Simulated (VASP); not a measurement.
# Te2Au (C2/m) in VASP: settings compared, part 2 of 3

VASP 6.6.1.

## (3) Relaxation of cell and atoms, LDA

This run uses another cell than the first one, of 24.86 Å³/atom, 0.926 times its volume.

Contents of INCAR:

```
SYSTEM = Te2Au
ALGO = Normal ; EDIFF = 1E-7
EDIFFG = -0.005 ; ENCUT = 600
GGA = CA ; IBRION = 2
ISIF = 3 ; ISMEAR = 1
KPAR = 2 ; LASPH = .TRUE.
LCHARG = .FALSE. ; LREAL = .FALSE.
LWAVE = .FALSE. ; NELM = 80
NSW = 90 ; PREC = Accurate
SIGMA = 0.1
```

Contents of KPOINTS:

```
k-points
0
G
  10 10 8
  0 0 0
```

Contents of POSCAR:

```
Te2Au                                   
1.0
    3.5760725977     -2.0638447157      0.0012490150
    3.5760725977      2.0638447157      0.0012490150
   -0.0009653218      0.0000000000      5.0523691281
  Te              Au            
     2     1
Direct
     0.6667782336052503    0.6667782336052503    0.2889634824395979
     0.3332217663947496    0.3332217663947496    0.7110365175604024
     0.0000000000000000    0.0000000000000000    0.0000000000000000
```

Potentials or basis: VASP PAW LDA potentials, release 64 (Te, Au).

Run with:

```bash
cat potpaw_LDA.64/Te/POTCAR potpaw_LDA.64/Au/POTCAR > POTCAR
mpirun -np 2 vasp_std > vasp.out
```

OUTCAR:

```text
SYSTEM = Te2Au
   EDIFF = 1E-7
   EDIFFG = -0.005
   ENCUT = 600
   GGA = CA
   IBRION = 2
   ISIF = 3
   ISMEAR = 1
   LASPH = .TRUE.
   LREAL = .FALSE.
   NELM = 80
   NSW = 90
   PREC = Accurate

 ion  position               nearest neighbor table
   1  0.667  0.667  0.289-   3 2.79   3 2.80   3 2.80   2 3.20   2 3.20   2 3.20
   2  0.333  0.333  0.711-   3 2.79   3 2.80   3 2.80   1 3.20   1 3.20   1 3.20
   3  0.000  0.000  0.000-   1 2.79   2 2.79   1 2.80   1 2.80   2 2.80   2 2.80

  LATTYP: Found a base centered monoclinic cell.
 ALAT       =     7.1521456316
 B/A-ratio  =     0.5771260324
 C/A-ratio  =     0.7064130794
 COS(beta)  =    -0.0001582068

  Lattice vectors:

 A1 = (  -3.5760725977,   2.0638447157,  -0.0012490150)
 A2 = (  -3.5760725977,  -2.0638447157,  -0.0012490150)
 A3 = (  -0.0009653218,   0.0000000000,   5.0523691281)

Analysis of symmetry for initial positions (statically):
=====================================================================
 Subroutine PRICEL returns:
 Original cell was already a primitive cell.

 Routine SETGRP: Setting up the symmetry group for a
 base centered monoclinic supercell.

 Subroutine GETGRP returns: Found  4 space group operations
 (whereof  4 operations were pure point group operations)
 out of a pool of  4 trial point group operations.

The static configuration has the point symmetry C_2h.

Analysis of symmetry for dynamics (positions and initial velocities):
=====================================================================
 Subroutine PRICEL returns:
 Original cell was already a primitive cell.

 Routine SETGRP: Setting up the symmetry group for a
 base centered monoclinic supercell.

 Subroutine GETGRP returns: Found  4 space group operations
 (whereof  4 operations were pure point group operations)
 out of a pool of  4 trial point group operations.

The dynamic configuration has the point symmetry C_2h.

 Subroutine INISYM returns: Found  4 space group operations
 (whereof  4 operations are pure point group operations),
 and found     1 'primitive' translations

----------------------------------------------------------------------------------------

                                     Primitive cell

  volume of cell :      74.5776

  direct lattice vectors                    reciprocal lattice vectors
     3.576072598 -2.063844716  0.001249015     0.139818181 -0.242266289  0.000026714
     3.576072598  2.063844716  0.001249015     0.139818181  0.242266289  0.000026714
    -0.000965322  0.000000000  5.052369128    -0.000069130  0.000000000  0.197926934

  length of vectors
     4.128892321  4.128892321  5.052369220     0.279717856  0.279717856  0.197926947

  position of ions in fractional coordinates (direct lattice)
     0.666778234  0.666778234  0.288963482
     0.333221766  0.333221766  0.711036518
     0.000000000  0.000000000  0.000000000

  ion indices of the primitive-cell ions
   primitive index   ion index
                 1           1
                 2           2
                 3           3

[... 125 lines left out ...]

  FORCE on cell =-STRESS in cart. coord.  units (eV):
  Direction    XX          YY          ZZ          XY          YZ          ZX
  --------------------------------------------------------------------------------------
  -------------------------------------------------------------------------------------
  Total       -0.0085897      0.0010022     -0.0077896      0.0000000      0.0000000     -0.0019306
  in kB       -0.1845358      0.0215307     -0.1673468      0.0000000      0.0000000     -0.0414747
  external PRESSURE =      -0.1101173 kB  Pullay stress =       0.0000000 kB

 VOLUME and BASIS-vectors are now :
 -----------------------------------------------------------------------------
  energy-cutoff  :      600.00
  volume of cell :       74.58
      direct lattice vectors                 reciprocal lattice vectors
     3.576072598 -2.063844716  0.001249015     0.139818181 -0.242266289  0.000026714
     3.576072598  2.063844716  0.001249015     0.139818181  0.242266289  0.000026714
    -0.000965322  0.000000000  5.052369128    -0.000069130  0.000000000  0.197926934

 POSITION                                       TOTAL-FORCE (eV/Angst)
 -----------------------------------------------------------------------------------
      4.76862      0.00000      1.46162        -0.000589      0.000000      0.006885
      2.38256      0.00000      3.59325         0.000589      0.000000     -0.006885
      0.00000      0.00000      0.00000         0.000000      0.000000     -0.000000
 -----------------------------------------------------------------------------------
    total drift:                                0.000000      0.000000     -0.000000

  FREE ENERGIE OF THE ION-ELECTRON SYSTEM (eV)
  ---------------------------------------------------
  free  energy   TOTEN  =       -12.3849474612 eV

  energy  without entropy=      -12.3858284132  energy(sigma->0) =      -12.38524111

--------------------------------------- Ionic step        2  -------------------------------------------

 number of electron      23.0000003 magnetization

 Free energy of the ion-electron system (eV)
  ---------------------------------------------------
  ext. energy  EPLUGINS =         0.00000000
  ---------------------------------------------------
  free energy    TOTEN  =       -12.38495254 eV

  energy without entropy =      -12.38583436  energy(sigma->0) =      -12.38524648

 E-fermi :   8.2102     XC(G=0): -10.7269

 val. band max:        8.2056797550   @ k =  -0.1000   0.1000   0.0000
 cond. band min:       8.2120760880   @ k =   0.2000   0.1000   0.0000
 fundamental gap:      0.0063963330
 Fermi energy:         8.2102450893

 k-point     1 :       0.0000    0.0000    0.0000
  band No.  band energies     occupation
      1      -5.6319      2.00000
      2      -1.9594      2.00000
      3       1.5213      2.00000
      4       2.2011      2.00000
      5       2.2023      2.00000
      6       3.4354      2.00000
      7       3.4363      2.00000
      8       4.4150      2.00000
      9       7.7613      2.00000
     10       7.7690      2.00000
     11       7.8640      2.00001
     12       7.8686      2.00002
     13       9.2816     -0.00000
     14      11.2674      0.00000
[... 401 lines left out ...]
      2      -2.7743      2.00000
      3       2.1910      2.00000
      4       2.4243      2.00000
      5       2.8045      2.00000
      6       3.1814      2.00000
      7       3.4559      2.00000
      8       3.8030      2.00000
      9       4.7917      2.00000
     10       5.0357      2.00000
     11       6.4801      2.00000
     12       8.3498     -0.06384
     13       9.4983     -0.00000
     14      11.3918      0.00000
     15      12.8125      0.00000

 [... further k-points ...]

------------------------ aborting loop because EDIFF is reached ----------------------------------------

  FORCE on cell =-STRESS in cart. coord.  units (eV):
  Direction    XX          YY          ZZ          XY          YZ          ZX
  --------------------------------------------------------------------------------------
  -------------------------------------------------------------------------------------
  Total       -0.0006931      0.0044110     -0.0016045      0.0000000      0.0000000     -0.0019729
  in kB       -0.0148945      0.0947857     -0.0344795      0.0000000      0.0000000     -0.0423950
  external PRESSURE =       0.0151372 kB  Pullay stress =       0.0000000 kB

 VOLUME and BASIS-vectors are now :
 -----------------------------------------------------------------------------
  energy-cutoff  :      600.00
  volume of cell :       74.56
      direct lattice vectors                 reciprocal lattice vectors
     3.575578596 -2.063877977  0.001137839     0.139837498 -0.242262384  0.000031059
     3.575578596  2.063877977  0.001137839     0.139837498  0.242262384  0.000031059
    -0.001122040  0.000000000  5.051736280    -0.000062993  0.000000000  0.197951729

 POSITION                                       TOTAL-FORCE (eV/Angst)
 -----------------------------------------------------------------------------------
      4.76788      0.00000      1.46162        -0.000600      0.000000      0.004065
      2.38215      0.00000      3.59240         0.000600      0.000000     -0.004065
      7.15004      0.00000      5.05401        -0.000000      0.000000      0.000000
 -----------------------------------------------------------------------------------
    total drift:                                0.000000      0.000000      0.000000

  FREE ENERGIE OF THE ION-ELECTRON SYSTEM (eV)
  ---------------------------------------------------
  free  energy   TOTEN  =       -12.3849525374 eV

  energy  without entropy=      -12.3858343586  energy(sigma->0) =      -12.38524648

 reached required accuracy - stopping structural energy minimisation
```

CONTCAR:

```text
Te2Au
   1.00000000000000
     3.5755785956589459   -2.0638779773216074    0.0011378394593860
     3.5755785956589459    2.0638779773216074    0.0011378394593860
    -0.0011220396978058    0.0000000000000000    5.0517362798408509
  Te              Au
     2     1
Direct
     0.6667742700081236    0.6667742700081236    0.2890292269929333
     0.3332257299918764    0.3332257299918764    0.7109707730070667
     1.0000000000000000    1.0000000000000000    1.0000000000000000

  0.00000000E+00  0.00000000E+00  0.00000000E+00
  0.00000000E+00  0.00000000E+00  0.00000000E+00
  0.00000000E+00  0.00000000E+00  0.00000000E+00
```

Wall time 64 s (2 MPI ranks of Intel Xeon 6975P-C (Granite Rapids), shared host); peak memory 0.43 GiB.

What came out:

```
Free energy                            : -12.3850 eV
Relaxed volume                         : 24.85 Å³/atom
Relaxed cell                           : a = 4.128 Å, b = 4.128 Å, c = 5.052 Å, α = 90.00°, β = 90.00°, γ = 59.99°
Space group after relaxing (to 0.05 Å) : P-3m1 (No. 164)
Energy gained by relaxing              : 0.0 meV/atom
Ionic steps                            : 2
Pressure after relaxing                : 0.0 GPa
Largest force after relaxing           : 0.004 eV/Å
Band gap on the k mesh                 : none (metal or under the smearing width)
```

Forces in eV/Å, atoms in the order of the input:
```
Te  -0.001  0.000  0.004
Te   0.001  0.000 -0.004
Au   0.000  0.000  0.000
```

Final structure:
```
Te Au
1.0
     3.57558   -2.06388    0.00114
     3.57558    2.06388    0.00114
    -0.00112    0.00000    5.05174
Te Au
2 1
Direct
  0.66677 0.66677 0.28903
  0.33323 0.33323 0.71097
  0.00000 0.00000 0.00000
```

Levels at points of the mesh, in eV from the Fermi level:
| k point | band 9 | band 10 | band 11 | band 12 | band 13 | band 14 |
| --- | --- | --- | --- | --- | --- | --- |
| (0.00, 0.00, 0.00) | -0.45 | -0.44 | -0.35 | -0.34 | 1.07 | 3.06 |
| (0.50, 0.00, 0.00) | -3.71 | -3.59 | -2.71 | -0.99 | 2.07 | 3.63 |
| (0.50, 0.50, 0.00) | -3.71 | -3.59 | -2.71 | -0.99 | 2.07 | 3.63 |
| (0.00, 0.00, 0.50) | -2.07 | -1.63 | -1.63 | 1.44 | 1.44 | 4.02 |
| (0.50, 0.00, 0.50) | -4.29 | -1.77 | -0.95 | -0.71 | 0.42 | 4.12 |
| (0.50, 0.50, 0.50) | -4.29 | -1.77 | -0.96 | -0.72 | 0.42 | 4.13 |

Spin-orbit coupling is left out, which matters for the levels of Au, Te.

(Continued in part 3 of 3.)
